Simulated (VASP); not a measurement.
# NaSrHfNbO6 in VASP: further runs, part 2 of 2

VASP 6.6.1. Earlier steps stand in the parts before.

## Step 3: Single point, PBE (strain +1.5%)

Contents of INCAR:

```
SYSTEM = NaSrHfNbO6
PREC     = Accurate       ! precision mode
ENCUT    = 520            ! plane-wave cutoff, eV
EDIFF    = 1E-7           ! SCF threshold, eV
ISMEAR   = 0              ! smearing method
SIGMA    = 0.01           ! smearing width, eV
LREAL    = .False.        ! projectors in reciprocal space
LASPH    = .True.         ! aspherical terms in the spheres
NELM     = 100            ! most SCF steps
ALGO     = Normal         ! electronic algorithm
ISIF     = 2              ! what is computed and relaxed
LWAVE    = .False.        ! write WAVECAR
LCHARG   = .False.        ! write CHGCAR
GGA      = PE             ! functional
NBANDS   = 49             ! bands
LUSENCCL = .False.
```

Contents of KPOINTS:

```
regular mesh
0
Gamma
  4 4 4
  0 0 0
```

Contents of POSCAR:

```
NaSrHfNbO6
1.0
    0.0000000000      4.1420961130      4.1420961130
    4.1420961130      0.0000000000      4.1420961130
    4.1420961130      4.1420961130      0.0000000000
Na Sr Hf Nb O
1 1 1 1 6
Direct
    0.7500000000      0.7500000000      0.7500000000
    0.2500000000      0.2500000000      0.2500000000
    0.0000000000      0.0000000000      0.0000000000
    0.5000000000      0.5000000000      0.5000000000
    0.7442860904      0.2557139096      0.2557139096
    0.2557139096      0.7442860904      0.7442860904
    0.7442860904      0.7442860904      0.2557139096
    0.2557139096      0.2557139096      0.7442860904
    0.2557139096      0.7442860904      0.2557139096
    0.7442860904      0.2557139096      0.7442860904
```

Potentials or basis: VASP PAW PBE potentials, release 64 (Na_pv, Sr_sv, Hf_pv, Nb_sv, O).

Command:

```
$ cat potpaw_PBE.64/Na_pv/POTCAR potpaw_PBE.64/Sr_sv/POTCAR potpaw_PBE.64/Hf_pv/POTCAR potpaw_PBE.64/Nb_sv/POTCAR potpaw_PBE.64/O/POTCAR > POTCAR
$ mpirun -np 1 vasp_std > vasp.out
```

OUTCAR:

```text
SYSTEM = NaSrHfNbO6
   PREC = Accurate
   ENCUT = 520
   EDIFF = 1E-7
   ISMEAR = 0
   LREAL = .False.
   LASPH = .True.
   NELM = 100
   ISIF = 2
   GGA = PE

 ion  position               nearest neighbor table
   1  0.750  0.750  0.750-
   2  0.250  0.250  0.250-   5 2.93   8 2.93   9 2.93   6 2.93   8 2.93  10 2.93   6 2.93   7 2.93
                             9 2.93   5 2.93   7 2.93  10 2.93   3 3.59   3 3.59   4 3.59   3 3.59
   3  0.000  0.000  0.000-   5 2.12   6 2.12   7 2.12   8 2.12   9 2.12  10 2.12   2 3.59   2 3.59
                             2 3.59   2 3.59
   4  0.500  0.500  0.500-   5 2.02   6 2.02   7 2.02   8 2.02   9 2.02  10 2.02   2 3.59   2 3.59
                             2 3.59   2 3.59
   5  0.744  0.256  0.256-   4 2.02   3 2.12   2 2.93   2 2.93
   6  0.256  0.744  0.744-   4 2.02   3 2.12   2 2.93   2 2.93
   7  0.744  0.744  0.256-   4 2.02   3 2.12   2 2.93   2 2.93
   8  0.256  0.256  0.744-   4 2.02   3 2.12   2 2.93   2 2.93
   9  0.256  0.744  0.256-   4 2.02   3 2.12   2 2.93   2 2.93
  10  0.744  0.256  0.744-   4 2.02   3 2.12   2 2.93   2 2.93

  LATTYP: Found a face centered cubic cell.
 ALAT       =     8.2841922260
[... 192 lines left out ...]
      3     -28.6696      2.00000
      4     -28.6696      2.00000
      5     -28.6696      2.00000
      6     -26.9772      2.00000
[... 405 lines left out ...]
     48       9.6336      0.00000
     49      10.0520      0.00000

------------------------ aborting loop because EDIFF is reached ----------------------------------------

  FORCE on cell =-STRESS in cart. coord.  units (eV):
  Direction    XX          YY          ZZ          XY          YZ          ZX
  --------------------------------------------------------------------------------------
  -------------------------------------------------------------------------------------
  Total       -7.8403269     -7.8403269     -7.8403269     -0.0000000      0.0000000     -0.0000000
  in kB      -88.3800492    -88.3800492    -88.3800492     -0.0000000      0.0000000     -0.0000000
  external PRESSURE =     -88.3800492 kB  Pullay stress =       0.0000000 kB

 VOLUME and BASIS-vectors are now :
 -----------------------------------------------------------------------------
  energy-cutoff  :      520.00
  volume of cell :      142.13
      direct lattice vectors                 reciprocal lattice vectors
     0.000000000  4.142096113  4.142096113    -0.120711830  0.120711830  0.120711830
     4.142096113  0.000000000  4.142096113     0.120711830 -0.120711830  0.120711830
     4.142096113  4.142096113  0.000000000     0.120711830  0.120711830 -0.120711830

 POSITION                                       TOTAL-FORCE (eV/Angst)
 -----------------------------------------------------------------------------------
      6.21314      6.21314      6.21314        -0.000000      0.000000     -0.000000
      2.07105      2.07105      2.07105        -0.000000     -0.000000     -0.000000
      0.00000      0.00000      0.00000        -0.000000     -0.000000     -0.000000
      4.14210      4.14210      4.14210         0.000000     -0.000000     -0.000000
      2.11838      4.14210      4.14210        -0.124303      0.000000     -0.000000
      6.16581      4.14210      4.14210         0.124303      0.000000     -0.000000
      4.14210      4.14210      6.16581         0.000000      0.000000      0.124303
      4.14210      4.14210      2.11838         0.000000      0.000000     -0.124303
      4.14210      2.11838      4.14210         0.000000     -0.124303     -0.000000
      4.14210      6.16581      4.14210         0.000000      0.124303     -0.000000
 -----------------------------------------------------------------------------------
    total drift:                               -0.000000     -0.000000     -0.000000

  FREE ENERGIE OF THE ION-ELECTRON SYSTEM (eV)
  ---------------------------------------------------
  free  energy   TOTEN  =       -82.1113493057 eV

  energy  without entropy=      -82.1113493057  energy(sigma->0) =      -82.11134931
```

It took 18 s on 1 × NVIDIA H100 80GB with 1 thread of AMD EPYC 7R13 (Zen 3), shared host; peak memory 1.4 GiB.

What came out:

* Free energy: -82.1113 eV
* Pressure: -8.8 GPa
* Largest force: 0.124 eV/Å
* Band gap on the k mesh: 2.38 eV, direct

Forces on the atoms (eV/Å):
```
Na   0.000  0.000  0.000
Sr   0.000  0.000  0.000
Hf   0.000  0.000  0.000
Nb   0.000  0.000  0.000
O   -0.124  0.000  0.000
O    0.124  0.000  0.000
O    0.000  0.000  0.124
O    0.000  0.000 -0.124
O    0.000 -0.124  0.000
O    0.000  0.124  0.000
```

Caveat: the cell differs from its parent crystal (strain +1.5%); spin-orbit coupling is left out, which moves the levels of the heavy elements. A k mesh can miss the band edges.

## Step 4: Single point, PBE (uniaxial z strain +1.5%)

Contents of INCAR:

```
SYSTEM = NaSrHfNbO6
  ALGO = Normal
  EDIFF = 1E-6
  ENCUT = 520
  GGA = PE
  ISIF = 2
  ISMEAR = 0
  LASPH = .True.
  LCHARG = .False.
  LREAL = .False.
  LUSENCCL = .False.
  LWAVE = .False.
  NBANDS = 49
  NELM = 60
  PREC = Accurate
  SIGMA = 0.01
```

Contents of KPOINTS:

```
k-points
0
Gamma
  4 4 4
  0 0 0
```

Contents of POSCAR:

```
NaSrHfNbO6
1.0
    0.0000000000      4.0808828700      4.1420961130
    4.0808828700      0.0000000000      4.1420961130
    4.0808828700      4.0808828700      0.0000000000
Na Sr Hf Nb O
1 1 1 1 6
Direct
    0.7500000000      0.7500000000      0.7500000000
    0.2500000000      0.2500000000      0.2500000000
    0.0000000000      0.0000000000      0.0000000000
    0.5000000000      0.5000000000      0.5000000000
    0.7445181323      0.2554818677      0.2554818677
    0.2554818677      0.7445181323      0.7445181323
    0.7445076926      0.7445076926      0.2554923074
    0.2554923074      0.2554923074      0.7445076926
    0.2554818677      0.7445181323      0.2554818677
    0.7445181323      0.2554818677      0.7445181323
```

Command:

```
$ cat potpaw_PBE.64/Na_pv/POTCAR potpaw_PBE.64/Sr_sv/POTCAR potpaw_PBE.64/Hf_pv/POTCAR potpaw_PBE.64/Nb_sv/POTCAR potpaw_PBE.64/O/POTCAR > POTCAR
$ mpirun -np 1 vasp_std > vasp.out
```

It took 21 s on 1 × NVIDIA H100 80GB with 1 thread of AMD EPYC 7R13 (Zen 3), shared host; peak memory 1.4 GiB.

Results (log left out):

```
Free energy            : -82.2702 eV
Pressure               : -4.6 GPa
Largest force          : 0.138 eV/Å
Band gap on the k mesh : 2.43 eV, direct
```

Forces on the atoms (eV/Å):
```
Na   0.000  0.000  0.000
Sr   0.000  0.000  0.000
Hf   0.000  0.000  0.000
Nb   0.000  0.000  0.000
O   -0.138  0.000  0.000
O    0.138  0.000  0.000
O    0.000  0.000  0.127
O    0.000  0.000 -0.127
O    0.000 -0.138  0.000
O    0.000  0.138  0.000
```

Stress tensor (GPa, compression positive):
```
-3.40  0.00  0.00
 0.00 -3.40  0.00
 0.00  0.00 -7.00
```

Levels at points of the mesh, in eV from the valence-band top:
| k point | band 36 | band 37 | band 38 | band 39 | band 40 | band 41 |
| --- | --- | --- | --- | --- | --- | --- |
| (0.00, 0.00, 0.00) | 0.00 | 0.00 | 0.00 | 2.43 | 2.43 | 2.47 |
| (0.50, 0.00, 0.00) | -0.66 | -0.64 | -0.39 | 3.58 | 3.74 | 3.78 |
| (0.50, 0.50, 0.00) | -0.73 | -0.73 | -0.03 | 2.60 | 4.16 | 4.16 |
| (0.50, 0.00, 0.50) | -0.73 | -0.71 | -0.04 | 2.58 | 4.16 | 4.25 |

Caveat: the cell differs from its parent crystal (uniaxial z strain +1.5%); spin-orbit coupling is left out, which moves the levels of the heavy elements. A k mesh can miss the band edges.

## Step 5: Single point, PBE (uniaxial x strain +4.0%)

Contents of INCAR:

```
SYSTEM = NaSrHfNbO6
ALGO = Normal ; EDIFF = 1E-6
ENCUT = 520 ; GGA = PE
ISIF = 2 ; ISMEAR = 0
LASPH = .True. ; LCHARG = .False.
LREAL = .False. ; LUSENCCL = .False.
LWAVE = .False. ; NBANDS = 49
NELM = 80 ; PREC = Accurate
SIGMA = 0.01
```

KPOINTS is that of step 4.

Contents of POSCAR:

```
NaSrHfNbO6
1.0
    0.0000000000      4.0808828700      4.0808828700
    4.2441181848      0.0000000000      4.0808828700
    4.2441181848      4.0808828700      0.0000000000
Na Sr Hf Nb O
1 1 1 1 6
Direct
    0.7500000000      0.7500000000      0.7500000000
    0.2500000000      0.2500000000      0.2500000000
    0.0000000000      0.0000000000      0.0000000000
    0.5000000000      0.5000000000      0.5000000000
    0.7443057027      0.2556942973      0.2556942973
    0.2556942973      0.7443057027      0.7443057027
    0.7443662863      0.7443662863      0.2556337137
    0.2556337137      0.2556337137      0.7443662863
    0.2556337137      0.7443662863      0.2556337137
    0.7443662863      0.2556337137      0.7443662863
```

Command:

```
$ cat potpaw_PBE.64/Na_pv/POTCAR potpaw_PBE.64/Sr_sv/POTCAR potpaw_PBE.64/Hf_pv/POTCAR potpaw_PBE.64/Nb_sv/POTCAR potpaw_PBE.64/O/POTCAR > POTCAR
$ mpirun -np 1 vasp_std > vasp.out
```

Run time: 23 s. Hardware: 1 × NVIDIA H100 80GB with 1 thread of AMD EPYC 7R13 (Zen 3), shared host; peak memory 1.4 GiB.

It converged, with:

| Item | Value |
| --- | --- |
| Free energy | -82.0556 eV |
| Pressure | -7.7 GPa |
| Largest force | 0.133 eV/Å |
| Band gap on the k mesh | 2.37 eV, direct |

Forces in eV/Å, atoms in the order of the input:
```
Na   0.000  0.000  0.000
Sr   0.000  0.000  0.000
Hf   0.000  0.000  0.000
Nb   0.000  0.000  0.000
O   -0.106  0.000  0.000
O    0.106  0.000  0.000
O    0.000  0.000  0.133
O    0.000  0.000 -0.133
O    0.000 -0.133  0.000
O    0.000  0.133  0.000
```

Stress tensor (GPa, compression positive):
```
-13.15   0.00   0.00
  0.00  -5.01   0.00
  0.00   0.00  -5.01
```

Levels at points of the mesh, in eV from the valence-band top:
| k point | band 35 | band 36 | band 37 | band 38 | band 39 | band 40 | band 41 | band 42 |
| --- | --- | --- | --- | --- | --- | --- | --- | --- |
| (0.00, 0.00, 0.00) | -0.58 | 0.00 | 0.00 | 0.00 | 2.37 | 2.37 | 2.45 | 4.33 |
| (0.50, 0.00, 0.00) | -0.67 | -0.64 | -0.59 | -0.36 | 3.46 | 3.61 | 3.74 | 5.36 |
| (0.50, 0.50, 0.00) | -1.35 | -0.74 | -0.68 | -0.05 | 2.52 | 3.98 | 4.22 | 5.86 |
| (0.00, 0.50, 0.50) | -1.36 | -0.74 | -0.74 | -0.02 | 2.56 | 3.97 | 3.97 | 5.86 |

Caveat: the cell differs from its parent crystal (uniaxial x strain +4.0%); spin-orbit coupling is left out, which moves the levels of the heavy elements. A k mesh can miss the band edges.

## Step 6: Summary

| cell | gap on the mesh (eV) | pressure (GPa) | largest force (eV/Å) |
| --- | --- | --- | --- |
| a = 5.829 Å, angles 60.0°, 10 atoms | 2.41 | -6.8 | 0.13 |
| a = 5.858 Å, angles 60.0°, 10 atoms | 2.38 | -8.8 | 0.12 |
| a = 5.815, b = 5.815, c = 5.771 Å, angles 60.2, 60.2, 59.5°, 10 atoms | 2.43 | -4.6 | 0.14 |
| a = 5.771, b = 5.888, c = 5.888 Å, angles 58.7, 60.7, 60.7°, 10 atoms | 2.37 | -7.7 | 0.13 |

Alike in all rows: task single point; level PBE; potentials or basis VASP PAW PBE potentials, release 64 (Na_pv, Sr_sv, Hf_pv, Nb_sv, O); no spin polarisation; k mesh 4 × 4 × 4; cutoff (eV) 520; smearing gaussian 0.01 eV.

Caveats: spin-orbit coupling is left out, which moves the levels of the heavy elements.

Total energies depend on the potentials used, so only differences within one code and one set of settings carry meaning.
